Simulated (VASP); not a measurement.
# LiCd3 (Fm-3m) in VASP: a series of runs

LiCd3 is run at these levels: PBEsol; tasks: single point, relaxation of cell and atoms.

Everything below comes from runs of VASP 6.6.1. Logs are shortened: lines on timing, memory, paths and dates and some standing lists are left out, and cuts for length are marked.

**1. The cell of the first run**

It takes space group Fm-3m (No. 225, cubic). Conventional cell: a = 6.724 Å, b = 6.724 Å, c = 6.724 Å, α = 90.00°, β = 90.00°, γ = 90.00°. Li (site symmetry m-3m) has 14 Cd at 2.91 to 3.36 Å within 3.8 Å. Cd (site symmetry -43m) has 4 Li at 2.91 Å and 10 Cd at 2.91 to 3.36 Å within 3.8 Å. Within 3.8 Å of Cd (site symmetry m-3m) lie 8 Cd at 2.91 Å and 6 Li at 3.36 Å.

**2. Single point, PBEsol**

The input, INCAR:

```
SYSTEM = LiCd3
PREC = Accurate
ENCUT = 520
EDIFF = 1E-6
ISMEAR = 0
SIGMA = 0.05
LREAL = .FALSE.
LASPH = .TRUE.
NELM = 100
ALGO = Normal
ISIF = 2
LWAVE = .FALSE.
LCHARG = .FALSE.
GGA = PS
NBANDS = 28
```

The input, KPOINTS:

```
regular mesh
0
G
  11 11 11
  0 0 0
```

The input, POSCAR:

```
LiCd3
1.0
    0.0000000000      3.3620186211      3.3620186211
    3.3620186211      0.0000000000      3.3620186211
    3.3620186211      3.3620186211      0.0000000000
Li Cd
1 3
Direct
    0.0000000000      0.0000000000      0.0000000000
    0.2500000000      0.2500000000      0.2500000000
    0.7500000000      0.7500000000      0.7500000000
    0.5000000000      0.5000000000      0.5000000000
```

Potentials or basis: VASP PAW PBE potentials, release 64 (Li_sv, Cd).

Launch:

```bash
cat potpaw_PBE.64/Li_sv/POTCAR potpaw_PBE.64/Cd/POTCAR > POTCAR
mpirun -np 1 vasp_std > vasp.out
```

OUTCAR:

```text
SYSTEM = LiCd3
   PREC = Accurate
   ENCUT = 520
   EDIFF = 1E-6
   ISMEAR = 0
   LREAL = .FALSE.
   LASPH = .TRUE.
   NELM = 100
   ISIF = 2
   GGA = PS

 ion  position               nearest neighbor table
   1  0.000  0.000  0.000-   2 2.91   3 2.91   3 2.91   3 2.91   3 2.91   2 2.91   2 2.91   2 2.91

   2  0.250  0.250  0.250-   1 2.91   4 2.91   1 2.91   1 2.91   1 2.91   4 2.91   4 2.91   4 2.91
                             3 3.36   3 3.36   3 3.36   3 3.36   3 3.36   3 3.36
   3  0.750  0.750  0.750-   1 2.91   4 2.91   4 2.91   4 2.91   4 2.91   1 2.91   1 2.91   1 2.91
                             2 3.36   2 3.36   2 3.36   2 3.36   2 3.36   2 3.36
   4  0.500  0.500  0.500-   2 2.91   3 2.91   2 2.91   2 2.91   2 2.91   3 2.91   3 2.91   3 2.91

  LATTYP: Found a face centered cubic cell.
 ALAT       =     6.7240372422

  Lattice vectors:

 A1 = (   0.0000000000,   3.3620186211,   3.3620186211)
 A2 = (   3.3620186211,   0.0000000000,   3.3620186211)
 A3 = (   3.3620186211,   3.3620186211,   0.0000000000)

Analysis of symmetry for initial positions (statically):
=====================================================================
 Subroutine PRICEL returns:
 Original cell was already a primitive cell.

 Routine SETGRP: Setting up the symmetry group for a
 face centered cubic supercell.

 Subroutine GETGRP returns: Found 48 space group operations
 (whereof 48 operations were pure point group operations)
 out of a pool of 48 trial point group operations.

The static configuration has the point symmetry O_h .

Analysis of symmetry for dynamics (positions and initial velocities):
=====================================================================
 Subroutine PRICEL returns:
 Original cell was already a primitive cell.

 Routine SETGRP: Setting up the symmetry group for a
 face centered cubic supercell.

 Subroutine GETGRP returns: Found 48 space group operations
 (whereof 48 operations were pure point group operations)
 out of a pool of 48 trial point group operations.

The dynamic configuration has the point symmetry O_h .

 Subroutine INISYM returns: Found 48 space group operations
 (whereof 48 operations are pure point group operations),
 and found     1 'primitive' translations

----------------------------------------------------------------------------------------

                                     Primitive cell

  volume of cell :      76.0029

[... 92 lines left out ...]
   EDIFF  = 0.1E-05   stopping-criterion for ELM
   LREAL  =      F    real-space projection
   EDIFFG = 0.1E-04   stopping-criterion for IOM
   NSW    =      0    number of steps for IOM
   IBRION =     -1    ionic relax: 0-MD 1-quasi-New 2-CG
   NFREE  =      0    steps in history (QN), initial steepest desc. (CG)
   ISIF   =      2    stress and relaxation
   ISYM   =      2    0-nonsym 1-usesym 2-fastsym
   POTIM  = 0.5000    time-step for ionic-motion
   TEBEG  =    0.0;   TEEND  =   0.0 temperature during run
   PSTRESS=    0.0 pullay stress
   NELECT =      39.0000    total number of electrons
   NUPDOWN=      -1.0000    fix difference up-down
   EMIN   =  10.00;   EMAX   =-10.00  energy-range for DOS
   EFERMI =   0.00;   METHOD = LEGACY
   ISMEAR =     0;   SIGMA  =   0.05  broadening in eV -4-tet -1-fermi 0-gaus
   EFERMI_NEDOS =   21; number of points for ismear=-14 and -15
   IALGO  =     38    algorithm
   IMIX   =      4    mixing-type and parameters
     AMIX     =   0.40;   BMIX     =  1.00
     AMIX_MAG =   1.60;   BMIX_MAG =  1.00
  volume/ion in A,a.u.               =      19.00       128.22
  Fermi-wavevector in a.u.,A,eV,Ry     =   1.310649  2.476767 23.372083  1.717800
  Thomas-Fermi vector in A             =   2.441164
   LORBIT       =      0    0 simple, 1 ext, 2 COOP (PROOUT), +10 PAW based schemes
   GGA     = PS    functional components
   LHFCALC =     F    Hartree Fock is set to
   AEXX    =    0.0000 exact exchange contribution
   IVDW    =     0    specifies the selected vdW correction
   LEPSILON=     F    determine dielectric tensor
   LRPA    =     F    only Hartree local field effects (RPA)
 non-spin polarized calculation
 Gauss-broadening in eV      SIGMA  =   0.05
  energy-cutoff  :      520.00
  volume of cell :       76.00
 maximum number of plane-waves:      2085
   NGX = 17   NGY = 17   NGZ = 17

 number of electron      38.9999993 magnetization

 Free energy of the ion-electron system (eV)
  ---------------------------------------------------
  ext. energy  EPLUGINS =         0.00000000
  ---------------------------------------------------
  free energy    TOTEN  =        -6.31075064 eV

  energy without entropy =       -6.31000263  energy(sigma->0) =       -6.31037664

 E-fermi :   2.8474     XC(G=0): -10.8064

 val. band max:        2.8197191456   @ k =   0.4545   0.3636   0.0000
 cond. band min:       2.8999300630   @ k =  -0.0909   0.0909   0.0000
 fundamental gap:      0.0802109174
 Fermi energy:         2.8473661790

 k-point     1 :       0.0000    0.0000    0.0000
  band No.  band energies     occupation
      1     -43.2050      2.00000
      2      -6.8585      2.00000
      3      -6.8585      2.00000
      4      -6.5415      2.00000
      5      -6.5415      2.00000
      6      -6.5415      2.00000
[... 733 lines left out ...]
     27      11.3603      0.00000
     28      11.4988      0.00000

 [... further k-points ...]

------------------------ aborting loop because EDIFF is reached ----------------------------------------

  FORCE on cell =-STRESS in cart. coord.  units (eV):
  Direction    XX          YY          ZZ          XY          YZ          ZX
  --------------------------------------------------------------------------------------
  -------------------------------------------------------------------------------------
  Total        0.1342992      0.1342992      0.1342992      0.0000000      0.0000000      0.0000000
  in kB        2.8310909      2.8310909      2.8310909      0.0000000      0.0000000      0.0000000
  external PRESSURE =       2.8310909 kB  Pullay stress =       0.0000000 kB

 VOLUME and BASIS-vectors are now :
 -----------------------------------------------------------------------------
  energy-cutoff  :      520.00
  volume of cell :       76.00
      direct lattice vectors                 reciprocal lattice vectors
     0.000000000  3.362018621  3.362018621    -0.148720176  0.148720176  0.148720176
     3.362018621  0.000000000  3.362018621     0.148720176 -0.148720176  0.148720176
     3.362018621  3.362018621  0.000000000     0.148720176  0.148720176 -0.148720176

 POSITION                                       TOTAL-FORCE (eV/Angst)
 -----------------------------------------------------------------------------------
      0.00000      0.00000      0.00000         0.000000      0.000000      0.000000
      1.68101      1.68101      1.68101        -0.000000     -0.000000      0.000000
      5.04303      5.04303      5.04303         0.000000     -0.000000     -0.000000
      3.36202      3.36202      3.36202         0.000000      0.000000      0.000000
 -----------------------------------------------------------------------------------
    total drift:                                0.000000      0.000000      0.000000

  FREE ENERGIE OF THE ION-ELECTRON SYSTEM (eV)
  ---------------------------------------------------
  free  energy   TOTEN  =        -6.3107506445 eV

  energy  without entropy=       -6.3100026305  energy(sigma->0) =       -6.31037664
```

stdout:

```text
POSCAR found type information on POSCAR LiCd
 POSCAR found :  2 types and       4 ions
 scaLAPACK will be used
 -----------------------------------------------------------------------------
|                                                                             |
|                                                                             |
|     You enforced a specific xc type in the INCAR file but a different       |
|     I HOPE YOU KNOW WHAT YOU ARE DOING!                                     |
|                                                                             |
 -----------------------------------------------------------------------------

 LDA part: xc-table for (Slater+PW92), standard interpolation
 POSCAR, INCAR and KPOINTS ok, starting setup
 FFT: planning ... GRIDC
 FFT: planning ... GRID_SOFT
 FFT: planning ... GRID
 WAVECAR not read
 entering main loop
```

Run time: 43 s. Hardware: 1 thread of Intel Xeon 6975P-C (Granite Rapids), shared host; peak memory 0.25 GiB.

What came out:

```
Free energy            : -6.3108 eV
Band gap on the k mesh : zero (an odd number of electrons rules out a gap without spin polarisation)
```

Caveat: the cutoff is under 1.25 times the usual one of these potentials, so pressure, stress and relaxed cells hold a basis-set (Pulay) error; the PAW data sets were made with another functional, which shifts forces and pressure a little.

**3. Relaxation of cell and atoms, PBEsol**

This run uses another cell than the first one, of 19.60 Å³/atom.

The input, INCAR:

```
SYSTEM = LiCd3
  ALGO = Normal
  EDIFF = 1E-6
  EDIFFG = -0.01
  ENCUT = 600
  GGA = PS
  IBRION = 2
  ISIF = 3
  ISMEAR = 0
  LASPH = .TRUE.
  LCHARG = .FALSE.
  LREAL = .FALSE.
  LWAVE = .FALSE.
  NELM = 100
  NSW = 60
  PREC = Accurate
  SIGMA = 0.05
```

The input, KPOINTS:

```
k-points
0
G
  11 11 11
  0 0 0
```

The input, POSCAR:

```
LiCd3
1.0
    0.0000000000      3.3967110000      3.3967110000
    3.3967110000      0.0000000000      3.3967110000
    3.3967110000      3.3967110000      0.0000000000
Li Cd
1 3
Direct
    0.0000000000      0.0000000000      0.0000000000
    0.2500000000      0.2500000000      0.2500000000
    0.7500000000      0.7500000000      0.7500000000
    0.5000000000      0.5000000000      0.5000000000
```

Potentials or basis: VASP PAW PBE potentials, release 64 (Li_sv, Cd).

Launch:

```bash
cat potpaw_PBE.64/Li_sv/POTCAR potpaw_PBE.64/Cd/POTCAR > POTCAR
mpirun -np 1 vasp_std > vasp.out
```

OUTCAR:

```text
SYSTEM = LiCd3
   EDIFF = 1E-6
   EDIFFG = -0.01
   ENCUT = 600
   GGA = PS
   IBRION = 2
   ISIF = 3
   ISMEAR = 0
   LASPH = .TRUE.
   LREAL = .FALSE.
   NELM = 100
   NSW = 60
   PREC = Accurate

 ion  position               nearest neighbor table
   1  0.000  0.000  0.000-   3 2.94   3 2.94   3 2.94   2 2.94   3 2.94   2 2.94   2 2.94   2 2.94

   2  0.250  0.250  0.250-   1 2.94   1 2.94   1 2.94   1 2.94   4 2.94   4 2.94   4 2.94   4 2.94
                             3 3.40   3 3.40   3 3.40   3 3.40   3 3.40   3 3.40
   3  0.750  0.750  0.750-   4 2.94   4 2.94   4 2.94   1 2.94   4 2.94   1 2.94   1 2.94   1 2.94
                             2 3.40   2 3.40   2 3.40   2 3.40   2 3.40   2 3.40
   4  0.500  0.500  0.500-   2 2.94   2 2.94   2 2.94   2 2.94   3 2.94   3 2.94   3 2.94   3 2.94

  LATTYP: Found a face centered cubic cell.
 ALAT       =     6.7934220000

  Lattice vectors:

 A1 = (   0.0000000000,   3.3967110000,   3.3967110000)
 A2 = (   3.3967110000,   0.0000000000,   3.3967110000)
 A3 = (   3.3967110000,   3.3967110000,   0.0000000000)

Analysis of symmetry for initial positions (statically):
=====================================================================
 Subroutine PRICEL returns:
 Original cell was already a primitive cell.

 Routine SETGRP: Setting up the symmetry group for a
 face centered cubic supercell.

 Subroutine GETGRP returns: Found 48 space group operations
 (whereof 48 operations were pure point group operations)
 out of a pool of 48 trial point group operations.

The static configuration has the point symmetry O_h .

Analysis of symmetry for dynamics (positions and initial velocities):
=====================================================================
 Subroutine PRICEL returns:
 Original cell was already a primitive cell.

 Routine SETGRP: Setting up the symmetry group for a
 face centered cubic supercell.

 Subroutine GETGRP returns: Found 48 space group operations
 (whereof 48 operations were pure point group operations)
[... 133 lines left out ...]
   AEXX    =    0.0000 exact exchange contribution
   IVDW    =     0    specifies the selected vdW correction
   LEPSILON=     F    determine dielectric tensor
   LRPA    =     F    only Hartree local field effects (RPA)
 conjugate gradient relaxation of ions
 non-spin polarized calculation
 Gauss-broadening in eV      SIGMA  =   0.05
  energy-cutoff  :      600.00
  volume of cell :       78.38
 maximum number of plane-waves:      2685
   NGX = 19   NGY = 19   NGZ = 19

--------------------------------------- Ionic step        1  -------------------------------------------

 number of electron      38.9999992 magnetization

 Free energy of the ion-electron system (eV)
  ---------------------------------------------------
  ext. energy  EPLUGINS =         0.00000000
  ---------------------------------------------------
  free energy    TOTEN  =        -6.30350612 eV

  energy without entropy =       -6.30291594  energy(sigma->0) =       -6.30321103

------------------------ aborting loop because EDIFF is reached ----------------------------------------

  FORCE on cell =-STRESS in cart. coord.  units (eV):
  Direction    XX          YY          ZZ          XY          YZ          ZX
  --------------------------------------------------------------------------------------
  -------------------------------------------------------------------------------------
  Total       -0.6853803     -0.6853803     -0.6853803      0.0000000     -0.0000000     -0.0000000
  in kB      -14.0099441    -14.0099441    -14.0099441      0.0000000     -0.0000000     -0.0000000
  external PRESSURE =     -14.0099441 kB  Pullay stress =       0.0000000 kB
[... 63 lines left out ...]
--------------------------------------- Ionic step        3  -------------------------------------------

 number of electron      39.0000000 magnetization

 Free energy of the ion-electron system (eV)
  ---------------------------------------------------
  ext. energy  EPLUGINS =         0.00000000
  ---------------------------------------------------
  free energy    TOTEN  =        -6.31321824 eV

  energy without entropy =       -6.31250318  energy(sigma->0) =       -6.31286071

 E-fermi :   2.8212     XC(G=0): -10.7901

 val. band max:        2.7910504064   @ k =   0.4545   0.3636   0.0000
 cond. band min:       2.8745701901   @ k =  -0.0909   0.0909   0.0000
 fundamental gap:      0.0835197837
 Fermi energy:         2.8212089347

 k-point     1 :       0.0000    0.0000    0.0000
  band No.  band energies     occupation
      1     -43.2280      2.00000
      2      -6.8686      2.00000
      3      -6.8686      2.00000
      4      -6.5541      2.00000
      5      -6.5541      2.00000
      6      -6.5541      2.00000
[... 613 lines left out ...]
     22       6.2589      0.00000
     23       6.3215      0.00000

 [... further k-points ...]

------------------------ aborting loop because EDIFF is reached ----------------------------------------

  FORCE on cell =-STRESS in cart. coord.  units (eV):
  Direction    XX          YY          ZZ          XY          YZ          ZX
  --------------------------------------------------------------------------------------
  -------------------------------------------------------------------------------------
  Total       -0.0246803     -0.0246803     -0.0246803      0.0000000      0.0000000     -0.0000000
  in kB       -0.5185688     -0.5185688     -0.5185688      0.0000000      0.0000000     -0.0000000
  external PRESSURE =      -0.5185688 kB  Pullay stress =       0.0000000 kB
[... 19 lines left out ...]
  FREE ENERGIE OF THE ION-ELECTRON SYSTEM (eV)
  ---------------------------------------------------
  free  energy   TOTEN  =        -6.3132182368 eV

  energy  without entropy=       -6.3125031841  energy(sigma->0) =       -6.31286071

 reached required accuracy - stopping structural energy minimisation
```

OSZICAR:

```text
N       E                     dE             d eps       ncg     rms          rms(c)
DAV:   1     0.314279345488E+03    0.31428E+03   -0.21219E+04  2576   0.187E+03
DAV:   2     0.381272064626E+01   -0.31047E+03   -0.30440E+03  2597   0.452E+02
DAV:   3    -0.670613423053E+01   -0.10519E+02   -0.10377E+02  3711   0.904E+01
[... 21 lines left out ...]
DAV:   1    -0.631652211465E+01   -0.34154E-02   -0.67469E-02  2730   0.292E+00    0.412E-01
DAV:   2    -0.631342948622E+01    0.30926E-02   -0.99323E-03  2821   0.115E+00    0.126E-01
DAV:   3    -0.631324898154E+01    0.18050E-03   -0.49509E-04  2968   0.209E-01    0.995E-02
DAV:   4    -0.631321835634E+01    0.30625E-04   -0.51193E-05  2865   0.544E-02    0.791E-03
DAV:   5    -0.631321823676E+01    0.11958E-06   -0.36415E-06  2533   0.168E-02
   3 F= -.63132182E+01 E0= -.63128607E+01  d E =-.971212E-02
```

It took 1.8 min on 1 thread of Intel Xeon 6975P-C (Granite Rapids), shared host; peak memory 0.3 GiB.

What came out:

```
Free energy                           : -6.3132 eV
Relaxed volume                        : 19.06 Å³/atom
Relaxed cell                          : a = 4.760 Å, b = 4.760 Å, c = 4.760 Å, α = 60.00°, β = 60.00°, γ = 60.00°
Space group after relaxing (to 0.1 Å) : Fm-3m (No. 225)
Energy gained by relaxing             : 2.4 meV/atom
Ionic steps                           : 3
Pressure after relaxing               : -0.1 GPa
Band gap on the k mesh                : zero (an odd number of electrons rules out a gap without spin polarisation)
```

Step by step:
```csv
step,energy change (eV),largest force (eV/Å),pressure (GPa),volume (Å³)
1,0.0000,0.0000,-1.40,78.38
2,-0.0096,0.0000,-0.15,76.45
3,-0.0097,0.0000,-0.05,76.25
```

Final structure:
```xyz
4
Lattice="0.0000 3.3657 3.3657 3.3657 0.0000 3.3657 3.3657 3.3657 0.0000" Properties=species:S:1:pos:R:3 pbc="T T T"
Li    0.0000    0.0000    0.0000
Cd    1.6828    1.6828    1.6828
Cd    5.0485    5.0485    5.0485
Cd    3.3657    3.3657    3.3657
```

Caveat: the cutoff is under 1.25 times the usual one of these potentials, so pressure, stress and relaxed cells hold a basis-set (Pulay) error; the PAW data sets were made with another functional, which shifts forces and pressure a little.

The gap in the log of VASP goes by the Fermi energy; the results here count the filled bands.